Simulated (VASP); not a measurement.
A run of VASP 6.6.1:

Contents of INCAR:

```
  PREC = Accurate
  ENCUT = 600
  EDIFF = 1E-6
  ISMEAR = 0
  SIGMA = 0.1
  LREAL = False
  LASPH = True
  NELM = 100
  ALGO = Fast
  ISIF = 3
  LWAVE = False
  LCHARG = False
  GGA = PE
  IBRION = 2
  NSW = 100
  EDIFFG = -0.005
```

KPOINTS

```
regular mesh
0
Gamma
  10 10 10
```

File POSCAR:

```
AgAu3
1.0
    4.1216315400      0.0000000000      0.0000000000
    0.0000000000      4.1216315400      0.0000000000
    0.0000000000      0.0000000000      4.1216315400
Ag Au
1 3
Direct
    0.5000000000      0.5000000000      0.5000000000
    0.5000000000      0.0000000000      0.0000000000
    0.0000000000      0.5000000000      0.0000000000
    0.0000000000      0.0000000000      0.5000000000
```

Potentials or basis: VASP PAW PBE potentials, release 64 (Ag, Au).

Run with:

```bash
$ cat potpaw_PBE.64/Ag/POTCAR potpaw_PBE.64/Au/POTCAR > POTCAR
$ mpirun -np 1 vasp_std > vasp.out
```

Hardware: 1 thread of AMD EPYC 9R45 (Zen 5), with other jobs on the host.

Question: How long does it take, and how much memory?

Answer: Run time: 2.7 min on 1 thread of AMD EPYC 9R45 (Zen 5), with other jobs on the host, peak memory 0.26 GiB. Counts: scf iterations 32, k points 56, ion steps 3.
